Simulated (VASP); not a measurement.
# Lattice of HgPd (Potarite) across functionals and dispersion corrections, part 2 of 3

How close do the usual functionals, with and without dispersion, come to the cell of HgPd (Potarite)? LASPH is on for some levels and off for others; the table marks which. The start is a cell from a database of measured crystal structures.

VASP 6.6.1, plane waves and PAW; the level of theory is named at each step.

Still holding for the runs below: The k-mesh is coarse for a metal.

So far. Step 2 (Relaxation with PBEsol): It ends with forces that vanish by symmetry and a pressure of 0.02 GPa. The volume lies +0.5 % from that of the database's start. The conventional cell has a = 3.032 and c = 3.705 Å.

## (3) Relaxation with LDA

This step: LDA; plane waves and PAW (Hg, Pd) (VASP 6.6.1).

LDA, the lowest rung, knows the local density alone.

INCAR

```
SYSTEM = HgPd
PREC = Accurate
ENCUT = 520
EDIFF = 1E-06
NELM = 100
ISMEAR = -1
SIGMA = 0.05
LREAL = .FALSE.
ALGO = Normal
GGA = CA
NBANDS = 17
LORBIT = 11
LWAVE = .FALSE.
LCHARG = .FALSE.
KPAR = 2
IBRION = 2
NSW = 60
ISIF = 3
EDIFFG = -0.01
```

POSCAR

```
HgPd
1.0
    3.0260000000      0.0000000000      0.0000000000
    0.0000000000      3.0260000000      0.0000000000
    0.0000000000      0.0000000000      3.7020000000
Hg Pd
1 1
Direct
    0.0000000000      0.0000000000      0.0000000000
    0.5000000000      0.5000000000      0.5000000000
```

KPOINTS

```
Automatic mesh
0
Gamma
6 6 5
0 0 0
```

Potentials, in the order of the species: Hg and Pd (PBE family, release 64).

The run is started by

```console
> mpirun -np 2 vasp_std
```

Log:

```text
[banner, memory and clock lines left out]
running    2 mpi-ranks, on    1 nodes
 distrk:  each k-point on    1 cores,    2 groups
 distr:  one band on    1 cores,    1 groups

 POSCAR found type information on POSCAR HgPd
 POSCAR found :  2 types and       2 ions
 [... a notice as in an earlier step ...]

 LDA part: xc-table for (Slater(with rela. corr.)+CA(PZ))
 , standard interpolation
 POSCAR, INCAR and KPOINTS ok, starting setup
 FFT: planning ... GRIDC
 FFT: planning ... GRID_SOFT
 FFT: planning ... GRID
 WAVECAR not read
 entering main loop
       N       E                     dE             d eps       ncg     rms          rms(c)
DAV:   1     0.150967700954E+03    0.15097E+03   -0.12102E+04  1020   0.130E+03
DAV:   2    -0.565299699005E+01   -0.15662E+03   -0.14872E+03  1040   0.313E+02
DAV:   3    -0.850006744740E+01   -0.28471E+01   -0.28392E+01  1208   0.484E+01
DAV:   4    -0.851121347895E+01   -0.11146E-01   -0.11145E-01  1266   0.265E+00
DAV:   5    -0.851134217027E+01   -0.12869E-03   -0.12869E-03  1257   0.324E-01    0.997E+00
DAV:   6    -0.804503022759E+01    0.46631E+00   -0.83569E-01  1196   0.145E+01    0.691E+00
DAV:   7    -0.800159016718E+01    0.43440E-01   -0.21164E-01  1174   0.429E+00    0.273E+00
DAV:   8    -0.799399289459E+01    0.75973E-02   -0.37790E-02  1184   0.206E+00    0.121E+00
DAV:   9    -0.799160879408E+01    0.23841E-02   -0.90195E-03  1145   0.129E+00    0.141E-01
DAV:  10    -0.799159626646E+01    0.12528E-04   -0.24068E-04  1230   0.139E-01    0.539E-02
DAV:  11    -0.799158677414E+01    0.94923E-05   -0.32169E-05  1142   0.561E-02    0.498E-03
DAV:  12    -0.799158662921E+01    0.14493E-06   -0.20477E-06   852   0.216E-02
   1 F= -.79915866E+01 E0= -.79889473E+01  d E =-.799159E+01
 curvature:   0.00 expect dE= 0.000E+00 dE for cont linesearch  0.000E+00
 trial: gam= 0.00000 g(F)=  0.000E+00 g(S)=  0.333E-01 ort = 0.000E+00 (trialstep = 0.100E+01)
 search vector abs. value=  0.333E-01
 bond charge predicted
       N       E                     dE             d eps       ncg     rms          rms(c)
DAV:   1    -0.863832982813E+01   -0.64674E+00   -0.10759E+01  1039   0.374E+01    0.560E+00
DAV:   2    -0.803942265332E+01    0.59891E+00   -0.19438E+00  1043   0.146E+01    0.140E+00
DAV:   3    -0.799097928177E+01    0.48443E-01   -0.17445E-01  1161   0.662E+00    0.148E+00
DAV:   4    -0.798484787411E+01    0.61314E-02   -0.18419E-02  1074   0.133E+00    0.781E-01
DAV:   5    -0.798344601645E+01    0.14019E-02   -0.17978E-03  1164   0.311E-01    0.840E-02
DAV:   6    -0.798345185395E+01   -0.58375E-05   -0.13802E-04  1247   0.132E-01    0.197E-02
DAV:   7    -0.798345332657E+01   -0.14726E-05   -0.82493E-06  1141   0.313E-02    0.102E-02
DAV:   8    -0.798345464022E+01   -0.13136E-05   -0.84820E-07   793   0.150E-02    0.330E-03
DAV:   9    -0.798345471392E+01   -0.73696E-07   -0.24273E-07   578   0.592E-03
   2 F= -.79834547E+01 E0= -.79811445E+01  d E =0.813192E-02
[...]
3 F= -.79985832E+01 E0= -.79961050E+01  d E =-.699658E-02
[...]
4 F= -.79985787E+01 E0= -.79960989E+01  d E =-.699204E-02
[...]
5 F= -.79986006E+01 E0= -.79961390E+01  d E =-.219465E-04
[...]
6 F= -.79986528E+01 E0= -.79962428E+01  d E =-.741083E-04
 curvature:  -2.44 expect dE=-0.679E-04 dE for cont linesearch -0.270E-04
 ZBRENT: increasing intervall
 opt :   8.8056  next Energy=    -7.998696 (dE=-0.117E-03)
 bond charge predicted
       N       E                     dE             d eps       ncg     rms          rms(c)
DAV:   1    -0.800028847316E+01   -0.16357E-02   -0.11632E-01  1054   0.268E+00    0.223E-01
DAV:   2    -0.799914986892E+01    0.11386E-02   -0.57115E-04  1141   0.264E-01    0.119E-01
DAV:   3    -0.799865089328E+01    0.49898E-03   -0.62623E-04  1076   0.220E-01    0.293E-02
DAV:   4    -0.799865361224E+01   -0.27190E-05   -0.42496E-05  1121   0.636E-02    0.216E-02
DAV:   5    -0.799865351360E+01    0.98641E-07   -0.84532E-07   600   0.106E-02
   7 F= -.79986535E+01 E0= -.79963060E+01  d E =-.748434E-04
 curvature:  -3.90 expect dE=-0.506E-04 dE for cont linesearch -0.259E-04
 trial: gam= 0.00000 g(F)=  0.564E-61 g(S)=  0.130E-04 ort =-0.127E-04 (trialstep = 0.247E+01)
 search vector abs. value=  0.130E-04
 reached required accuracy - stopping structural energy minimisation
```

It took 48 s on 2 MPI ranks of AMD EPYC 7R43, shared host; peak memory 0.23 GiB; 93 s of CPU time.

OUTCAR, selected parts (step 3):

```text
The static configuration has the point symmetry D_4h.

 Found     30 irreducible k-points:

   NELECT =      22.0000    total number of electrons

 E-fermi :   7.0158

 k-point     1 :       0.0000    0.0000    0.0000
  band No.  band energies     occupation
    ...
      7       3.4535      2.00000
      8       4.1309      2.00000
      9       5.3607      2.00000
     10       5.3607      2.00000
     11       5.4750      2.00000
     12       9.6272      0.00000
     13      15.0124      0.00000
     14      15.0124      0.00000
     15      15.6705      0.00000
     16      22.0522      0.00000
    ...

 k-point     2 :       0.1667    0.0000    0.0000
  band No.  band energies     occupation
    ...
      7       3.5541      2.00000
      8       4.1545      2.00000
      9       4.6071      2.00000
     10       5.1408      2.00000
     11       5.2426      2.00000
     12      11.0967      0.00000
     13      11.9783      0.00000
     14      16.1052      0.00000
     15      16.2449      0.00000
     16      22.6433      0.00000
    ...

  Total       -0.0160600     -0.0160600      0.0047262      0.0000000      0.0000000     -0.0000000
  in kB       -0.7745025     -0.7745025      0.2279258      0.0000000      0.0000000     -0.0000000
  external PRESSURE =      -0.4403597 kB  Pullay stress =       0.0000000 kB

  energy-cutoff  :      520.00
  volume of cell :       33.22
      direct lattice vectors                 reciprocal lattice vectors
     3.014551193 -0.000000000 -0.000000000     0.331724338 -0.000000000 -0.000000000
    -0.000000000  3.014551193 -0.000000000     0.000000000  0.331724338 -0.000000000
     0.000000000  0.000000000  3.655844837     0.000000000  0.000000000  0.273534585

 POSITION                                       TOTAL-FORCE (eV/Angst)
 -----------------------------------------------------------------------------------
      0.00000      0.00000     -0.00000         0.000000      0.000000      0.000000
      1.50728      1.50728      1.82792        -0.000000     -0.000000      0.000000
 -----------------------------------------------------------------------------------
    total drift:                                0.000000      0.000000     -0.000000

  FREE ENERGIE OF THE ION-ELECTRON SYSTEM (eV)
  ---------------------------------------------------
  free  energy   TOTEN  =        -7.9986535136 eV

  energy  without entropy=       -7.9939584921  energy(sigma->0) =       -7.99630600

 total charge
# of ion       s       p       d       tot
------------------------------------------
    1        0.757   0.503   9.340  10.600
    2        0.387   0.412   8.638   9.438
--------------------------------------------------
tot          1.145   0.916  17.978  20.038

[... 8 parts as in an earlier step ...]

[... 5 further parts left out ...]
```

CONTCAR:

```
HgPd
   1.00000000000000
     3.0145511926974922   -0.0000000000000000   -0.0000000000000000
    -0.0000000000000000    3.0145511926974922   -0.0000000000000000
     0.0000000000000000    0.0000000000000000    3.6558448365849503
  Hg              Pd
     1     1
Direct
     0.0000000000000000    0.0000000000000000    0.0000000000000000
     0.5000000000000000    0.5000000000000000    0.5000000000000000
```

The PAW data sets were made with PBE, though LDA sets exist; this is a small mismatch.

The steps of the relaxation:

| step | energy less that of the first step (eV) | largest force (eV/Å) | pressure (GPa) | volume (Å³) |
| --- | --- | --- | --- | --- |
| 1 | 0.0000 | 0.0000 | -3.21 | 33.90 |
| 2 | 0.0081 | 0.0000 | 5.26 | 32.26 |
| 3 | -0.0070 | 0.0000 | 0.01 | 33.22 |
| 4 | -0.0070 | 0.0000 | -0.09 | 33.23 |
| 5 | -0.0070 | 0.0000 | -0.09 | 33.23 |
| 6 | -0.0071 | 0.0000 | -0.07 | 33.23 |
| 7 | -0.0071 | 0.0000 | -0.04 | 33.22 |

| conventional cell, symmetrised | before | after | change |
| --- | --- | --- | --- |
| a (Å) | 3.026 | 3.015 | -0.4 % |
| b (Å) | 3.026 | 3.015 | -0.4 % |
| c (Å) | 3.702 | 3.656 | -1.2 % |
| volume (Å³/atom) | 16.95 | 16.61 | -2.0 % |

The relaxed structure:

```
Hg Pd
1.0
     3.01455    0.00000    0.00000
     0.00000    3.01455    0.00000
     0.00000    0.00000    3.65584
Hg Pd
1 1
Cartesian
  0.0000 0.0000 0.0000
  1.5073 1.5073 1.8279
```

This step gave:

```
free energy (TOTEN)             : -7.999 eV
energy at zero smearing         : -7.996 eV
Fermi energy                    : 7.016 eV
pressure                        : -0.04404 GPa
SCF cycles over all ionic steps : 46
```

It ends at 16.61 Å³/atom, -2.0 % from the start, with -0.04 GPa left. The conventional cell has a = 3.015 and c = 3.656 Å.

## (4) Relaxation with PBE

This step: PBE; plane waves and PAW (Hg, Pd) (VASP 6.6.1).

PBE, the usual starting point, adds the gradient of the density.

Changes to INCAR since step 3:

```diff
@@ -9,3 +9,3 @@
 ALGO = Normal
-GGA = CA
+GGA = PE
 NBANDS = 17
```

POSCAR is that of step 3.

KPOINTS is that of step 3.

The run is started by

```console
> mpirun -np 2 vasp_std
```

Log:

```text
[banner, memory and clock lines left out]
running    2 mpi-ranks, on    1 nodes
[...]
LDA part: xc-table for (Slater+PW92), standard interpolation
 POSCAR, INCAR and KPOINTS ok, starting setup
[...]
entering main loop
       N       E                     dE             d eps       ncg     rms          rms(c)
DAV:   1     0.152968838551E+03    0.15297E+03   -0.12155E+04  1020   0.130E+03
DAV:   2    -0.313791448577E+01   -0.15611E+03   -0.14832E+03  1040   0.313E+02
DAV:   3    -0.596158050076E+01   -0.28237E+01   -0.28162E+01  1217   0.485E+01
DAV:   4    -0.597236633427E+01   -0.10786E-01   -0.10785E-01  1258   0.261E+00
[...]
DAV:  10    -0.563713038763E+01    0.18652E-04   -0.14138E-04  1258   0.101E-01    0.598E-02
DAV:  11    -0.563714239457E+01   -0.12007E-04   -0.20348E-05  1158   0.504E-02    0.523E-03
DAV:  12    -0.563714231131E+01    0.83265E-07   -0.10179E-06   740   0.143E-02
   1 F= -.56371423E+01 E0= -.56345081E+01  d E =-.563714E+01
[... from here on, the cycles between the ionic steps are left out ...]
   2 F= -.56414521E+01 E0= -.56368296E+01  d E =-.430977E-02
   3 F= -.56951248E+01 E0= -.56911910E+01  d E =-.579825E-01
   4 F= -.56951266E+01 E0= -.56912192E+01  d E =-.579843E-01
   5 F= -.56951574E+01 E0= -.56912350E+01  d E =-.307363E-04
   6 F= -.56952267E+01 E0= -.56912596E+01  d E =-.100033E-03
   7 F= -.56952902E+01 E0= -.56912381E+01  d E =-.163511E-03
   8 F= -.56952298E+01 E0= -.56911418E+01  d E =0.603386E-04
   9 F= -.56952997E+01 E0= -.56912362E+01  d E =-.949554E-05
[...]
reached required accuracy - stopping structural energy minimisation
```

Elapsed: 50 s, on 2 MPI ranks; peak memory 0.26 GiB; 97 s of CPU time.

From OUTCAR (step 4):

```text
  Total       -0.0052640     -0.0052640      0.0034036      0.0000000     -0.0000000      0.0000000
  in kB       -0.2330351     -0.2330351      0.1506742      0.0000000     -0.0000000      0.0000000
  external PRESSURE =      -0.1051320 kB  Pullay stress =       0.0000000 kB

 POSITION                                       TOTAL-FORCE (eV/Angst)
 -----------------------------------------------------------------------------------
      0.00000      0.00000     -0.00000        -0.000000      0.000000      0.000000
      1.54134      1.54134      1.90424         0.000000     -0.000000      0.000000
 -----------------------------------------------------------------------------------
    total drift:                                0.000000      0.000000     -0.000000

  FREE ENERGIE OF THE ION-ELECTRON SYSTEM (eV)
  ---------------------------------------------------
  free  energy   TOTEN  =        -5.6952996538 eV

  energy  without entropy=       -5.6871728239  energy(sigma->0) =       -5.69123624

[... 2 parts as in an earlier step ...]

[... 2 further parts left out ...]
[key lines of the parts left out:]
E-fermi :   6.2889
```

The steps of the relaxation:

| step | energy less that of the first step (eV) | largest force (eV/Å) | pressure (GPa) | volume (Å³) |
| --- | --- | --- | --- | --- |
| 1 | 0.0000 | 0.0000 | 8.88 | 33.90 |
| 2 | -0.0043 | 0.0000 | -6.24 | 38.72 |
| 3 | -0.0580 | 0.0000 | -0.07 | 36.19 |
| 4 | -0.0580 | 0.0000 | 0.08 | 36.14 |
| 5 | -0.0580 | 0.0000 | 0.06 | 36.15 |
| 6 | -0.0581 | 0.0000 | 0.09 | 36.15 |
| 7 | -0.0581 | 0.0000 | 0.11 | 36.16 |
| 8 | -0.0581 | 0.0000 | -0.26 | 36.28 |
| 9 | -0.0582 | 0.0000 | -0.01 | 36.19 |

| conventional cell, symmetrised | before | after | change |
| --- | --- | --- | --- |
| a (Å) | 3.026 | 3.083 | +1.9 % |
| b (Å) | 3.026 | 3.083 | +1.9 % |
| c (Å) | 3.702 | 3.808 | +2.9 % |
| volume (Å³/atom) | 16.95 | 18.10 | +6.8 % |

The relaxed structure:

```xyz
2
Lattice="3.0827 0.0000 0.0000 0.0000 3.0827 0.0000 0.0000 0.0000 3.8085" Properties=species:S:1:pos:R:3 pbc="T T T"
Hg    0.0000    0.0000    0.0000
Pd    1.5413    1.5413    1.9042
```

It ends at 18.10 Å³/atom, +6.8 % from the start, with -0.01 GPa left. The conventional cell has a = 3.083 and c = 3.808 Å.

## (5) Relaxation with r2SCAN

This step: r2SCAN; plane waves and PAW (Hg, Pd) (VASP 6.6.1).

r2SCAN adds the kinetic-energy density, costs more than a GGA and is run with LASPH.

Changes to INCAR since step 4:

```diff
@@ -9,3 +9,4 @@
 ALGO = Normal
-GGA = PE
+METAGGA = R2SCAN
+LASPH = .TRUE.
 NBANDS = 17
```

POSCAR is that of step 4.

KPOINTS is that of step 4.

The run is started by

```console
> mpirun -np 2 vasp_std
```

Log:

```text
[banner, memory and clock lines left out]
running    2 mpi-ranks, on    1 nodes
[...]
[... a notice as in an earlier step ...]

 LDA part: xc-table for (None), standard interpolation
 POSCAR, INCAR and KPOINTS ok, starting setup
[...]
entering main loop
       N       E                     dE             d eps       ncg     rms          rms(c)
DAV:   1     0.843649984532E+02    0.84365E+02   -0.12440E+04  1020   0.134E+03
DAV:   2    -0.766164964716E+02   -0.16098E+03   -0.15298E+03  1040   0.321E+02
DAV:   3    -0.796180639329E+02   -0.30016E+01   -0.29938E+01  1216   0.508E+01
DAV:   4    -0.796312966241E+02   -0.13233E-01   -0.13231E-01  1266   0.286E+00
[...]
DAV:  11    -0.726671725090E+02   -0.85924E-04   -0.30680E-04  1196   0.169E-01    0.547E-02
DAV:  12    -0.726671385660E+02    0.33943E-04   -0.12618E-04  1186   0.114E-01    0.171E-02
DAV:  13    -0.726671387832E+02   -0.21720E-06   -0.71698E-06  1208   0.275E-02
   1 F= -.72667139E+02 E0= -.72664439E+02  d E =-.726671E+02
[... from here on, the cycles between the ionic steps are left out ...]
   2 F= -.72664460E+02 E0= -.72660291E+02  d E =0.267906E-02
   3 F= -.72690016E+02 E0= -.72686348E+02  d E =-.228772E-01
   4 F= -.72690017E+02 E0= -.72686365E+02  d E =-.228785E-01
   5 F= -.72690038E+02 E0= -.72686370E+02  d E =-.206649E-04
   6 F= -.72690084E+02 E0= -.72686371E+02  d E =-.671316E-04
   7 F= -.72690115E+02 E0= -.72686316E+02  d E =-.979090E-04
[...]
reached required accuracy - stopping structural energy minimisation
```

Run time: 4.8 min. Hardware: 2 MPI ranks; peak memory 0.26 GiB.

From OUTCAR (step 5):

```text
  Total        0.0141473      0.0141473      0.0122712      0.0000000      0.0000000     -0.0000000
  in kB        0.6426226      0.6426226      0.5574011      0.0000000      0.0000000     -0.0000000
  external PRESSURE =       0.6142154 kB  Pullay stress =       0.0000000 kB

 POSITION                                       TOTAL-FORCE (eV/Angst)
 -----------------------------------------------------------------------------------
      0.00000      3.05816      3.77143         0.000000     -0.000000      0.000000
      1.52908      1.52908      1.88572        -0.000000      0.000000      0.000000
 -----------------------------------------------------------------------------------
    total drift:                                0.000000      0.000000     -0.000000

  FREE ENERGIE OF THE ION-ELECTRON SYSTEM (eV)
  ---------------------------------------------------
  free  energy   TOTEN  =       -72.6901151826 eV

  energy  without entropy=      -72.6825162521  energy(sigma->0) =      -72.68631572

[... 2 parts as in an earlier step ...]

[... 2 further parts left out ...]
[key lines of the parts left out:]
E-fermi :   6.5503
```

[end of part 2 of 3]

[Lines on the potential files, build, host, timing and source positions are cut from VASP's logs without a mark.]

[Logs are printed without paths, hosts, clocks, repeated set-up lines and the standing remarks that a program may print on its own settings, such as how far it seeks lower states.]

[Hosts, paths, dates, database ids (printed as entryN), source tags and the programs' standing remarks are cut or masked in the printed files.]

[A measured line is paired with the nearest computed mode of its activity, which favours agreement.]

[In band tables of VASP the shares of atoms and orbitals are scaled to a sum of 1 inside the atoms' spheres.]
